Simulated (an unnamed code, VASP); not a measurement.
# LuAs in VASP and in the unnamed code

```
CELL_PARAMETERS angstrom
0.00000 2.83819 2.83819
2.83819 0.00000 2.83819
2.83819 2.83819 0.00000
ATOMIC_POSITIONS crystal
Lu 0.50000 0.50000 0.50000
As 0.00000 0.00000 0.00000
```

The cell is a database's computed one.

Alike in both runs: task single point; functional PBE; k mesh 8 × 8 × 8; occupations gaussian, width 0.024 eV; no spin polarisation.

```csv
,VASP,unnamed code
version,VASP 6.6.1,unnamed code
potentials or method,"VASP PAW PBE potentials, release 64 (Lu, As)",unnamed-code PAW
plane-wave cutoff (eV),520,420
valence electrons in the cell,30,40
```

VASP gave:

- gap on the k mesh at the Fermi level (eV): none
- pressure (GPa): 1.2

**Question.** Which values does the unnamed code return?

**Answer.** gap on the k mesh at the Fermi level (eV): none; pressure (GPa): 0.9.

A gap of «none» marks a metal or a gap that the smearing closes. The functional is the same, so the differences come from potentials, cutoffs and numerics. The two sets of potentials don't hold the same shells in valence.

The runs have no spin-orbit coupling, so splittings on Lu are missing.

Time and hardware:

|  | VASP | unnamed code |
| --- | --- | --- |
| wall time | not given | 1.2 s |
| run on | 1 core | 2 threads |
| processor | Intel Xeon Platinum 8375C (Ice Lake) | Arm Neoverse V1 |
| launch command | `mpirun -np 1 vasp_std > vasp.out` | `dft run input.yaml --threads 2 --pin off --max-ram 5632MiB --backend cpu --events-out ev --progress --plain --runs-dir out` |

Each run was timed once on a host shared with other jobs, which can slow it. A time includes anything else that the run computed. The unnamed code was a development build. These times show the scale of the cost.
